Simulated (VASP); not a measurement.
# RbCdF3: time-dependent DFT spectra, part 3 of 5

Which functionals bind an exciton in RbCdF3? The cell has space group Pm-3m, a computed entry that need not be the common form of this compound. The start is a computed cell from the Materials Project.

VASP 6.6.1, plane waves and PAW; the level of theory is named at each step.

So far, lowest excitation (eV): step 5 (casida equation on LDA, time-dependent LDA, Casida form) 4.46; step 6 (random-phase approximation on LDA, RPA spectrum on LDA) 4.46.

## Step 10: Casida equation on PBE0

This step: time-dependent PBE0, Casida form; plane waves and PAW (Cd, Rb_sv, F) (VASP 6.6.1).

The Casida equation, in the Tamm-Dancoff approximation (ANTIRES = 0), couples the pairs by a local exchange-correlation kernel and by exact exchange, which attracts electron and hole.

Input file INCAR:

```
SYSTEM = RbCdF3
PREC = Accurate
ENCUT = 420
ISMEAR = 0
SIGMA = 0.01
LREAL = .FALSE.
LHFCALC = .TRUE.
AEXX = 0.25
GGA = PE
LASPH = .TRUE.
NBANDS = 40
PRECFOCK = Fast
ALGO = TDHF
NBANDSO = 6
NBANDSV = 4
OMEGAMAX = 25
NEDOS = 1000
CSHIFT = 0.1
LWAVE = .FALSE.
LCHARG = .FALSE.
ANTIRES = 0
LFXC = .TRUE.
LADDER = .TRUE.
```

Input file POSCAR:

```
RbCdF3
1.0
    4.4249807300      0.0000000000      0.0000000000
    0.0000000000      4.4249807300      0.0000000000
    0.0000000000      0.0000000000      4.4249807300
Cd Rb F
1 1 3
Direct
    0.5000000000      0.5000000000      0.5000000000
    0.0000000000      0.0000000000      0.0000000000
    0.0000000000      0.5000000000      0.5000000000
    0.5000000000      0.0000000000      0.5000000000
    0.5000000000      0.5000000000      0.0000000000
```

Input file KPOINTS:

```
Automatic mesh
0
Gamma
4 4 4
0 0 0
```

PAW data sets: Cd, Rb_sv and F (PBE family, release 64).

The WAVECAR or CHGCAR of an earlier step is read.

On the command line:

```sh
> mpirun -np 4 vasp_std
```

What it wrote:

```text
[banner, memory and clock lines left out]
 POSCAR found type information on POSCAR CdRbF
 POSCAR found :  3 types and       5 ions
|                                                                             |
|           W    W    AA    RRRRR   N    N  II  N    N   GGGG   !!!           |
|           W    W   A  A   R    R  NN   N  II  NN   N  G    G  !!!           |
|           W    W  A    A  R    R  N N  N  II  N N  N  G       !!!           |
|           W WW W  AAAAAA  RRRRR   N  N N  II  N  N N  G  GGG   !            |
|           WW  WW  A    A  R   R   N   NN  II  N   NN  G    G                |
|           W    W  A    A  R    R  N    N  II  N    N   GGGG   !!!           |
|                                                                             |
|     The default for ENCUTGWSOFT is different in this version of VASP.       |
|     please manually set ENCUTGWSOFT =280 in the INCAR file.                 |
|                                                                             |

 LDA part: xc-table for (Slater+PW92), standard interpolation
 found WAVECAR, reading the header
 POSCAR, INCAR and KPOINTS ok, starting setup
 FFT: planning ... GRIDC
 FFT: planning ... GRID_SOFT
 FFT: planning ... GRID
 reading WAVECAR
 the WAVECAR file was read successfully
 initial charge from wavefunction
 available memory per node:    169.10 GB, setting MAXMEM to    173158

 The Fermi energy was updated, please check that it is located mid-gap
 values below the HOMO (VB) or above the LUMO (CB) will cause erroneous energies
 E-fermi :  -0.2822

 the WAVEDER file was read successfully
 responsefunction array rank=     936
 LDA part: xc-table for (Slater+PW92), standard interpolation

 Doing            0  frequencies on each core in blocks of            0
 parallelization over k-points
 Using distributed matrix
 Using distributed eigensolver
 allocating two-electron 4 orbital integral table    6    4    6    4
 BSE setting up matrix
 available memory per node:    169.04 GB, setting MAXMEM to    173092
 Calculate matrix elements of the BSE Hamiltonian:
 Workload is divided into blocks of two-electron 4 orbital integrals computed in
  parallel.
 Each block/integral has dimensions  of (   6,   4,   6,   4) orbitals
 Total number of blocks/integrals:                 2080
 Number of spins:                                     1
 Number of kpoints:                                  64
 Spin channel:                                        1
  Number of blocks of unoccupied bands:               1
  Number of blocks of occupied bands:                 1
 Number of rows/columns of blocks:                   64

                                                        Time (sec)
               Integrals                 Ranks       Real         CPU
  [         1 -        256/      2080]     4         1.05        0.00
  [       257 -        512/      2080]     4         2.08        0.00
  [       513 -        768/      2080]     4         3.15        0.00
  [       769 -       1024/      2080]     4         4.51        0.00
  [      1025 -       1280/      2080]     4         5.94        0.00
  [      1281 -       1536/      2080]     4         7.28        0.00
  [      1537 -       1792/      2080]     4         8.84        0.00
  [      1793 -       2048/      2080]     4        10.22        0.00
  [      2049 -       2080/      2080]     4        10.55        0.00

[... 3 parts as in an earlier step ...]
```

Elapsed: 14 s, on 4 MPI ranks of AMD EPYC 7R43, shared host; peak memory 0.68 GiB.

OUTCAR, selected parts (step 10):

```text
   NELECT =      42.0000    total number of electrons

 E-fermi :  -0.2822

[... 8 parts as in an earlier step ...]

[... 2 further parts left out ...]
```

Numbers from this step:

```
lowest excitation                     : 7.073 eV
direct gap less the lowest excitation : 0.6130 eV
```

The imaginary dielectric function has structure finer than the step of the table below, so its rows give means over 0.5 eV, whole bins alone (the curve runs from 0 to 25 eV). Peaks (eV: height): xx 7.06: 1.12, 7.93: 3.71, 8.83: 1.74, 9.76: 0.986, 11.51: 0.964; zz 7.06: 1.11, 7.93: 3.72, 8.83: 1.74, 9.76: 0.952, 11.51: 0.951.

From 6 filled and 4 empty bands alone, without any pair above OMEGAMAX = 25 eV, so strength is missing wherever others contribute; lines are broadened by CSHIFT, which also makes the tail under the first line. Imaginary dielectric function against photon energy; means over each step:

```csv
photon energy (eV),xx,zz
0.5,3.8e-4,3.8e-4
1.0,8.4e-4,8.2e-4
1.5,0.00129,0.00127
2.0,0.00182,0.00179
2.5,0.00244,0.00240
3.0,0.00321,0.00315
3.5,0.00417,0.00413
4.0,0.00548,0.00543
4.5,0.00735,0.00733
5.0,0.0103,0.0102
5.5,0.0154,0.0153
6.0,0.0265,0.0263
6.5,0.0677,0.0671
7.0,0.561,0.556
7.5,0.429,0.424
8.0,1.95,1.95
8.5,0.636,0.633
9.0,0.879,0.879
9.5,0.439,0.435
10.0,0.743,0.730
10.5,0.471,0.479
11.0,0.589,0.585
11.5,0.716,0.709
12.0,0.613,0.611
12.5,0.408,0.402
13.0,0.286,0.273
13.5,0.163,0.121
14.0,0.126,0.0945
14.5,0.0254,0.0230
15.0,0.0106,0.00972
15.5,0.00707,0.00661
16.0,0.00527,0.00497
16.5,0.00415,0.00395
17.0,0.00339,0.00323
17.5,0.00282,0.00270
18.0,0.00238,0.00230
18.5,0.00205,0.00199
19.0,0.00179,0.00172
19.5,0.00157,0.00152
20.0,0.00139,0.00135
20.5,0.00124,0.00120
21.0,0.00111,0.00108
21.5,0.00100,9.8e-4
22.0,9.0e-4,8.8e-4
22.5,8.1e-4,8.0e-4
23.0,7.5e-4,7.1e-4
23.5,7.0e-4,6.8e-4
24.0,6.1e-4,6.0e-4
24.5,6.0e-4,5.9e-4
```

Some of the lowest 40 states alone, with states under 2.5 meV apart joined, scaled to the strongest line shown. Lines of the exciton spectrum (strongest = 100):

```
position (eV)  lines merged  oscillator strength
        7.073             3                   29
        7.278             3                  0.0
        7.912             3                  100
        8.068             3                  0.0
        8.077             3                  0.0
        8.086             3                  0.0
        8.132             2                  0.0
        8.165             3                  5.8
        8.168             3                  0.0
        8.216             1                  0.0
        8.257             3                  0.0
```

The lowest excitation lies at 7.073 eV, -613 meV against the direct gap of these orbitals. No second mesh in this session tests these energies, peaks and heights, and most of the distance from the gap can be the mesh's own exchange term.

## Step 11: Random-phase approximation on PBE0

This step: RPA spectrum on PBE0; plane waves and PAW (Cd, Rb_sv, F) (VASP 6.6.1).

With the exchange-correlation kernel off, only the local fields remain: the random-phase approximation.

INCAR, as its differences from that of step 10:

```diff
@@ -21,3 +21,3 @@
 ANTIRES = 0
-LFXC = .TRUE.
-LADDER = .TRUE.
+LFXC = .FALSE.
+LADDER = .FALSE.
```

POSCAR is that of step 10.

KPOINTS is that of step 10.

On the command line:

```sh
> mpirun -np 4 vasp_std
```

What it wrote:

```text
[banner, memory and clock lines left out]
 LDA part: xc-table for (Slater+PW92), standard interpolation
 found WAVECAR, reading the header
 POSCAR, INCAR and KPOINTS ok, starting setup
 FFT: planning ... GRIDC
 FFT: planning ... GRID_SOFT
 FFT: planning ... GRID
 reading WAVECAR
 the WAVECAR file was read successfully
 initial charge from wavefunction
 available memory per node:    168.50 GB, setting MAXMEM to    172543

 Doing            0  frequencies on each core in blocks of            0
 parallelization over k-points
 Using distributed matrix
 Using distributed eigensolver
 allocating two-electron 4 orbital integral table    6    4    6    4
 BSE setting up matrix
 available memory per node:    168.45 GB, setting MAXMEM to    172488
 Calculate matrix elements of the BSE Hamiltonian:
 Workload is divided into blocks of two-electron 4 orbital integrals computed in
  parallel.
 Each block/integral has dimensions  of (   6,   4,   6,   4) orbitals
 Total number of blocks/integrals:                 2080
 Number of spins:                                     1
 Number of kpoints:                                  64
 Spin channel:                                        1
  Number of blocks of unoccupied bands:               1
  Number of blocks of occupied bands:                 1
 Number of rows/columns of blocks:                   64

                                                        Time (sec)
               Integrals                 Ranks       Real         CPU
  [         1 -        256/      2080]     4         0.90        0.00
  [       257 -        512/      2080]     4         1.94        0.00
  [       513 -        768/      2080]     4         3.06        0.00
  [       769 -       1024/      2080]     4         3.92        0.00
  [      1025 -       1280/      2080]     4         4.63        0.00
  [      1281 -       1536/      2080]     4         5.30        0.00
  [      1537 -       1792/      2080]     4         5.95        0.00
  [      1793 -       2048/      2080]     4         6.61        0.00
  [      2049 -       2080/      2080]     4         6.76        0.00

[... 6 parts as in an earlier step ...]
```

The job ended after 10 s (4 MPI ranks; peak memory 0.66 GiB; 37 s of CPU time).

Parts of OUTCAR (step 11):

```text
   NELECT =      42.0000    total number of electrons

 E-fermi :  -0.2822

[... 8 parts as in an earlier step ...]

[... 2 further parts left out ...]
```

This step gave:

```yaml
lowest_excitation: 7.690 eV
```

The imaginary dielectric function has structure finer than the step of the table below, so its rows give means over 1 eV, whole bins alone (the curve runs from 0 to 25 eV). Peaks (eV: height): xx 7.7: 0.331, 8.8: 1.75, 9.5: 1.81, 10.6: 1.09, 11.0: 1.16, 12.8: 0.854, 13.6: 1.13; zz 7.7: 0.331, 8.8: 1.76, 9.5: 1.81, 10.6: 1.09, 11.0: 1.16, 12.8: 0.854, 13.6: 1.11.

From 6 filled and 4 empty bands alone, without any pair above OMEGAMAX = 25 eV, so strength is missing wherever others contribute; lines are broadened by CSHIFT, which also makes the tail under the first line. Table of imaginary dielectric function by photon energy; means over each step:

| photon energy (eV) | xx | zz |
| --- | --- | --- |
| 1 | 5.0e-4 | 5.0e-4 |
| 2 | 0.00107 | 0.00106 |
| 3 | 0.00178 | 0.00178 |
| 4 | 0.00282 | 0.00282 |
| 5 | 0.00456 | 0.00455 |
| 6 | 0.00822 | 0.00820 |
| 7 | 0.0272 | 0.0272 |
| 8 | 0.149 | 0.149 |
| 9 | 0.871 | 0.872 |
| 10 | 0.670 | 0.668 |
| 11 | 0.799 | 0.799 |
| 12 | 0.558 | 0.558 |
| 13 | 0.778 | 0.778 |
| 14 | 0.620 | 0.561 |
| 15 | 0.0952 | 0.0863 |
| 16 | 0.0129 | 0.0121 |
| 17 | 0.00654 | 0.00625 |
| 18 | 0.00410 | 0.00396 |
| 19 | 0.00286 | 0.00277 |
| 20 | 0.00211 | 0.00205 |
| 21 | 0.00162 | 0.00157 |
| 22 | 0.00129 | 0.00125 |
| 23 | 0.00104 | 0.00101 |
| 24 | 8.5e-4 | 8.4e-4 |

The lowest excitation lies at 7.690 eV, +4 meV against the direct gap of these orbitals. No second mesh in this session tests these energies, peaks and heights.

[end of part 3 of 5]

[Lines on the potential files, build, host, timing and source positions are cut from VASP's logs without a mark.]

[Logs are printed without paths, hosts, clocks, repeated set-up lines and the standing remarks that a program may print on its own settings, such as how far it seeks lower states.]

[Hosts, paths, dates, database ids (printed as entryN), source tags and the programs' standing remarks are cut or masked in the printed files.]

[Pressures printed for these runs are not shown converged in the cutoff: they can be off by several GPa and have the wrong sign.]

[In band tables of VASP the shares of atoms and orbitals are scaled to a sum of 1 inside the atoms' spheres.]
